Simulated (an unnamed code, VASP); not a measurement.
# Cross-check of TiNi between VASP and the unnamed code

Wanted: the spread between two codes on one cell, functional and k mesh. The cell is taken from a series of runs on this material, whose earlier steps may have relaxed, scaled, displaced or heated it; both programs get it as it stands.

Method: plane waves, with VASP 6.6.1 beside it; PBEsol, in the unnamed code.

## Step 1: Starting point

It takes space group Cmmm (No. 65, orthorhombic). The conventional cell has a = 5.928 Å, b = 6.223 Å, c = 2.833 Å, α = 90.00°, β = 90.00°, γ = 90.00°. Ti has 8 Ni at 2.51 to 2.66 Å and 1 Ti at 2.76 Å nearest. Ni has 8 Ti at 2.51 to 2.66 Å and 1 Ni at 2.66 Å nearest. Farther neighbours are not listed.

## Step 2: VASP: zone-centre phonons, PBEsol

Second derivatives magnify differences that forces hide, and they need a tight electronic threshold.

Lines of VASP's logs that name or quote its potential files are left out.

Contents of INCAR:

```
SYSTEM = TiNi
PREC = Accurate
ENCUT = 600
EDIFF = 1E-08
NELM = 120
ISMEAR = 1
SIGMA = 0.15
LREAL = .FALSE.
ALGO = Normal
GGA = PS
NBANDS = 28
LASPH = .TRUE.
LORBIT = 11
LWAVE = .FALSE.
LCHARG = .FALSE.
ISIF = 2
IBRION = 8
GGA_COMPAT = .FALSE.
KPAR = 2
```

Contents of POSCAR:

```
TiNi
1.0
    2.9641606063     -3.1115398424      0.0000000000
    2.9641606063      3.1115398424      0.0000000000
    0.0000000000      0.0000000000      2.8331319451
Ti Ni
2 2
Direct
    0.2668325103      0.2668325103      0.5000000000
    0.7331674897      0.7331674897      0.5000000000
    0.2138040026      0.7861959974      0.0000000000
    0.7861959974      0.2138040026      0.0000000000
```

Contents of KPOINTS:

```
Automatic mesh
0
Gamma
10 10 14
0 0 0
```

PAW data sets: Ti_sv and Ni (PBE family, release 64).

Run with:

```sh
mpirun -np 2 vasp_std
```

Numbers of over 12 decimals in the logs are rounded to 6 here.

The log of the run:

```text
[banner, memory and clock lines left out]
running    2 mpi-ranks, on    1 nodes
 distrk:  each k-point on    1 cores,    2 groups
 distr:  one band on    1 cores,    1 groups

 POSCAR found type information on POSCAR TiNi
 POSCAR found :  2 types and       4 ions
|                                                                             |
|               ----> ADVICE to this user running VASP <----                  |
|                                                                             |
|     You enforced a specific xc type in the INCAR file but a different       |
|     [... a line on the potential file left out ...]
|     I HOPE YOU KNOW WHAT YOU ARE DOING!                                     |
|                                                                             |

 LDA part: xc-table for (Slater+PW92), standard interpolation
 POSCAR, INCAR and KPOINTS ok, starting setup
 FFT: planning ... GRIDC
 FFT: planning ... GRID_SOFT
 FFT: planning ... GRID
 WAVECAR not read
 entering main loop
       N       E                     dE             d eps       ncg     rms          rms(c)
DAV:   1     0.445435325320E+03    0.44544E+03   -0.23755E+04 13920   0.234E+03
DAV:   2     0.145365159480E+02   -0.43090E+03   -0.42306E+03 13908   0.535E+02
DAV:   3    -0.314813367759E+02   -0.46018E+02   -0.44932E+02 22508   0.167E+02
DAV:   4    -0.356317478678E+02   -0.41504E+01   -0.41058E+01 20604   0.422E+01
DAV:   5    -0.358236070689E+02   -0.19186E+00   -0.19177E+00 19488   0.769E+00    0.207E+01
DAV:   6    -0.328014642764E+02    0.30221E+01   -0.41853E+01 15412   0.834E+01    0.143E+01
DAV:   7    -0.333627637689E+02   -0.56130E+00   -0.39017E+01 22336   0.649E+01    0.231E+01
DAV:   8    -0.305261522024E+02    0.28366E+01   -0.19350E+01 18948   0.435E+01    0.298E+00
DAV:   9    -0.304814517511E+02    0.44700E-01   -0.10020E+00 21268   0.106E+01    0.196E+00
DAV:  10    -0.304878081116E+02   -0.63564E-02   -0.31087E-01 19148   0.537E+00    0.863E-01
DAV:  11    -0.304808174643E+02    0.69906E-02   -0.36340E-02 20892   0.210E+00    0.522E-01
DAV:  12    -0.304787751138E+02    0.20424E-02   -0.66609E-03 19136   0.741E-01    0.183E-01
DAV:  13    -0.304781298529E+02    0.64526E-03   -0.31847E-03 19744   0.473E-01    0.492E-02
DAV:  14    -0.304781261349E+02    0.37180E-05   -0.18479E-04 20012   0.108E-01    0.348E-02
DAV:  15    -0.304781242970E+02    0.18380E-05   -0.41722E-05 17980   0.781E-02    0.148E-02
DAV:  16    -0.304781232656E+02    0.10313E-05   -0.14330E-05 17964   0.487E-02    0.621E-03
DAV:  17    -0.304781231500E+02    0.11560E-06   -0.12727E-06 20548   0.126E-02    0.948E-04
DAV:  18    -0.304781231675E+02   -0.17456E-07   -0.55371E-08 15356   0.203E-03    0.227E-04
DAV:  19    -0.304781231633E+02    0.41646E-08   -0.42551E-09  9272   0.552E-04
   1 F= -.30478123E+02 E0= -.30478705E+02  d E =0.174553E-02
 Linear response reoptimize wavefunctions to high precision
DAV:   1    -0.304781231637E+02   -0.34106E-09   -0.18930E-09  9368   0.463E-04
DAV:   2    -0.304781231638E+02   -0.97316E-10   -0.90551E-10  9040   0.247E-04
 Linear response DOF=           6
 Linear response progress:
  Degree of freedom:   1/  6
       N       E                     dE             d eps       ncg     rms          rms(c)
RMM:   1    -0.711102754113E+00   -0.71110E+00    0.29803E+01 14011   0.124E+02
RMM:   2    -0.645237863738E+00    0.65865E-01   -0.50568E-01 25499   0.482E+00    0.306E-01
RMM:   3    -0.645555002291E+00   -0.31714E-03   -0.30107E-02 26078   0.156E+00    0.331E-01
RMM:   4    -0.646749165498E+00   -0.11942E-02   -0.20543E-02 24766   0.961E-01    0.137E-01
RMM:   5    -0.647903748437E+00   -0.11546E-02   -0.38936E-03 31677   0.339E-01    0.375E-02
RMM:   6    -0.648276692038E+00   -0.37294E-03   -0.15288E-03 34654   0.157E-01    0.353E-02
RMM:   7    -0.648726224893E+00   -0.44953E-03   -0.44357E-04 32696   0.963E-02    0.129E-02
RMM:   8    -0.649292438779E+00   -0.56621E-03   -0.16424E-04 35257   0.499E-02    0.353E-03
RMM:   9    -0.649384536354E+00   -0.92098E-04   -0.64925E-05 36706   0.276E-02    0.231E-03
RMM:  10    -0.649519460527E+00   -0.13492E-03   -0.23321E-05 34369   0.169E-02    0.916E-04
RMM:  11    -0.649503858829E+00    0.15602E-04   -0.15574E-05 35583   0.106E-02    0.307E-04
RMM:  12    -0.649504709660E+00   -0.85083E-06   -0.76306E-06 36448   0.703E-03    0.246E-04
RMM:  13    -0.649507399411E+00   -0.26898E-05   -0.41105E-06 37182   0.479E-03    0.262E-04
RMM:  14    -0.649513095455E+00   -0.56960E-05   -0.26450E-06 33379   0.379E-03    0.107E-04
RMM:  15    -0.649511309788E+00    0.17857E-05   -0.16806E-06 34463   0.282E-03    0.138E-04
RMM:  16    -0.649512183053E+00   -0.87327E-06   -0.80443E-07 34943   0.221E-03    0.789E-05
RMM:  17    -0.649512518421E+00   -0.33537E-06   -0.89185E-07 36002   0.177E-03    0.773E-05
[...]
RMM:  24    -0.685809562125E+00   -0.33301E-07   -0.77571E-07 59610   0.944E-04    0.256E-06
RMM:  25    -0.685809575798E+00   -0.13673E-07   -0.84420E-07 61145   0.895E-04    0.185E-06
RMM:  26    -0.685809586633E+00   -0.10835E-07   -0.63363E-07 61400   0.855E-04    0.411E-06
RMM:  27    -0.685809532715E+00    0.53918E-07   -0.71004E-07 56705   0.833E-04    0.156E-05
RMM:  28    -0.685809551559E+00   -0.18844E-07   -0.54411E-07 59575   0.794E-04    0.142E-05
[...]
Linear response progress:
  Degree of freedom:   4/  6
       N       E                     dE             d eps       ncg     rms          rms(c)
RMM:   1    -0.192073544980E+00   -0.19207E+00   -0.98099E-02 50050   0.354E+00
RMM:   2    -0.189751419929E+00    0.23221E-02   -0.70642E-03 43813   0.707E-01    0.167E-01
RMM:   3    -0.189803970146E+00   -0.52550E-04   -0.15480E-03 48521   0.248E-01    0.135E-01
RMM:   4    -0.189800447147E+00    0.35230E-05   -0.84532E-04 48018   0.176E-01    0.103E-01
RMM:   5    -0.190091573790E+00   -0.29113E-03   -0.39095E-04 46517   0.123E-01    0.170E-02
RMM:   6    -0.190127457058E+00   -0.35883E-04   -0.13917E-04 49625   0.751E-02    0.477E-02
RMM:   7    -0.190120074181E+00    0.73829E-05   -0.58942E-05 48296   0.495E-02    0.587E-03
RMM:   8    -0.190121124147E+00   -0.10500E-05   -0.40234E-05 59051   0.212E-02    0.814E-03
RMM:   9    -0.190115681987E+00    0.54422E-05   -0.10654E-05 52566   0.132E-02    0.353E-03
RMM:  10    -0.190109185902E+00    0.64961E-05   -0.56516E-06 58967   0.760E-03    0.798E-04
RMM:  11    -0.190105173385E+00    0.40125E-05   -0.21833E-06 61498   0.409E-03    0.313E-04
RMM:  12    -0.190104954204E+00    0.21918E-06   -0.87949E-07 60228   0.237E-03    0.135E-04
RMM:  13    -0.190104135242E+00    0.81896E-06   -0.58372E-07 60923   0.147E-03    0.672E-05
RMM:  14    -0.190104529114E+00   -0.39387E-06   -0.27210E-07 59693   0.953E-04    0.254E-05
RMM:  15    -0.190104536867E+00   -0.77529E-08   -0.23619E-07 62346   0.639E-04    0.125E-05
RMM:  16    -0.190104567161E+00   -0.30294E-07   -0.22150E-07 63024   0.457E-04    0.798E-06
RMM:  17    -0.190104603934E+00   -0.36774E-07   -0.75519E-08 62293   0.347E-04    0.732E-06
RMM:  18    -0.190104614230E+00   -0.10296E-07   -0.14635E-07 57443   0.292E-04    0.943E-06
RMM:  19    -0.190104604216E+00    0.10014E-07   -0.44780E-08 59357   0.245E-04    0.309E-06
RMM:  20    -0.190104625750E+00   -0.21534E-07   -0.79450E-08 62095   0.215E-04    0.314E-06
RMM:  21    -0.190104626808E+00   -0.10581E-08   -0.52561E-08 61498   0.196E-04    0.123E-06
 first order change of Fermi-energy   0.13334E-03
 force on displaced ion       3 direction 1 :  -4.038  -0.008   0.000
 Linear response progress:
  Degree of freedom:   5/  6
       N       E                     dE             d eps       ncg     rms          rms(c)
RMM:   1    -0.191787832285E+00   -0.19179E+00   -0.98265E-02 29919   0.349E+00
RMM:   2    -0.189459911008E+00    0.23279E-02   -0.68499E-03 26155   0.688E-01    0.164E-01
RMM:   3    -0.189457047447E+00    0.28636E-05   -0.13490E-03 32203   0.202E-01    0.108E-01
RMM:   4    -0.190036711696E+00   -0.57966E-03   -0.14925E-03 28758   0.293E-01    0.252E-01
RMM:   5    -0.189838343744E+00    0.19837E-03   -0.91849E-04 28356   0.240E-01    0.566E-02
RMM:   6    -0.189865417247E+00   -0.27074E-04   -0.18744E-04 27531   0.970E-02    0.309E-02
RMM:   7    -0.189906893102E+00   -0.41476E-04   -0.83793E-05 31153   0.481E-02    0.589E-03
RMM:   8    -0.189904601115E+00    0.22920E-05   -0.40289E-05 36436   0.205E-02    0.265E-03
RMM:   9    -0.189897863545E+00    0.67376E-05   -0.11896E-05 36062   0.107E-02    0.151E-03
RMM:  10    -0.189893146414E+00    0.47171E-05   -0.47508E-06 35046   0.615E-03    0.491E-04
RMM:  11    -0.189892162698E+00    0.98372E-06   -0.21932E-06 36384   0.359E-03    0.236E-04
RMM:  12    -0.189891236026E+00    0.92667E-06   -0.83196E-07 35547   0.212E-03    0.700E-05
RMM:  13    -0.189891071659E+00    0.16437E-06   -0.51791E-07 37048   0.133E-03    0.488E-05
RMM:  14    -0.189891229896E+00   -0.15824E-06   -0.28869E-07 35475   0.862E-04    0.153E-05
RMM:  15    -0.189891228890E+00    0.10056E-08   -0.13829E-07 37266   0.588E-04    0.154E-05
RMM:  16    -0.189891254921E+00   -0.26030E-07   -0.78833E-08 35159   0.430E-04    0.411E-06
RMM:  17    -0.189891271576E+00   -0.16655E-07   -0.26888E-08 37713   0.328E-04    0.503E-06
RMM:  18    -0.189891273350E+00   -0.17740E-08   -0.44337E-08 35653   0.270E-04    0.206E-06
 first order change of Fermi-energy  -0.73299E-01
 force on displaced ion       3 direction 2 :   0.000  -5.233   0.000
 Linear response progress:
  Degree of freedom:   6/  6
       N       E                     dE             d eps       ncg     rms          rms(c)
RMM:   1    -0.183079179654E+00   -0.18308E+00   -0.10075E-01 47458   0.330E+00
RMM:   2    -0.181488629811E+00    0.15905E-02   -0.56101E-03 39472   0.601E-01    0.157E-01
RMM:   3    -0.181334172867E+00    0.15446E-03   -0.96931E-04 47921   0.165E-01    0.975E-02
RMM:   4    -0.181752618959E+00   -0.41845E-03   -0.63981E-04 47286   0.145E-01    0.802E-02
RMM:   5    -0.181744447259E+00    0.81717E-05   -0.17121E-04 43200   0.874E-02    0.125E-02
RMM:   6    -0.181756691678E+00   -0.12244E-04   -0.10027E-04 52321   0.395E-02    0.176E-02
RMM:   7    -0.181764297703E+00   -0.76060E-05   -0.32744E-05 45752   0.284E-02    0.507E-03
RMM:   8    -0.181798771402E+00   -0.34474E-04   -0.19066E-05 56037   0.133E-02    0.139E-03
RMM:   9    -0.181792964181E+00    0.58072E-05   -0.74782E-06 55687   0.680E-03    0.683E-04
RMM:  10    -0.181788462653E+00    0.45015E-05   -0.26800E-06 56639   0.395E-03    0.402E-04
RMM:  11    -0.181786676531E+00    0.17861E-05   -0.97135E-07 53401   0.242E-03    0.155E-04
RMM:  12    -0.181786512030E+00    0.16450E-06   -0.22772E-07 59138   0.149E-03    0.590E-05
RMM:  13    -0.181786646891E+00   -0.13486E-06    0.20834E-07 57615   0.942E-04    0.523E-05
RMM:  14    -0.181786796152E+00   -0.14926E-06    0.75873E-08 54122   0.659E-04    0.825E-06
RMM:  15    -0.181786821081E+00   -0.24929E-07    0.39407E-07 58813   0.465E-04    0.106E-05
RMM:  16    -0.181786865697E+00   -0.44616E-07    0.21625E-07 56502   0.352E-04    0.309E-06
RMM:  17    -0.181786862324E+00    0.33728E-08    0.27285E-07 58101   0.279E-04    0.307E-06
RMM:  18    -0.181786876955E+00   -0.14631E-07    0.15090E-07 57214   0.233E-04    0.234E-06
RMM:  19    -0.181786888365E+00   -0.11410E-07    0.15211E-07 56026   0.203E-04    0.309E-06
RMM:  20    -0.181786892190E+00   -0.38241E-08    0.23070E-07 53471   0.183E-04    0.367E-06
RMM:  21    -0.181786903892E+00   -0.11703E-07    0.15126E-07 54691   0.171E-04    0.272E-06
RMM:  22    -0.181786909282E+00   -0.53899E-08    0.24900E-07 51592   0.161E-04    0.304E-06
RMM:  23    -0.181786922357E+00   -0.13074E-07    0.16141E-07 48345   0.155E-04    0.322E-06
 first order change of Fermi-energy   0.49445E-03
 force on displaced ion       3 direction 3 :   0.000   0.008  -4.213
 Linear response finished
```

[end of part 1 of 2]

[Lines on the potential files, build, host, timing and source positions are cut from VASP's logs without a mark.]

[Logs are printed without paths, hosts, clocks, repeated set-up lines and the standing remarks that a program may print on its own settings, such as how far it seeks lower states.]

[Hosts, paths, dates, database ids (printed as entryN), source tags and the programs' standing remarks are cut or masked in the printed files.]

[VASP runs that did not converge can be left out without a line of their own.]
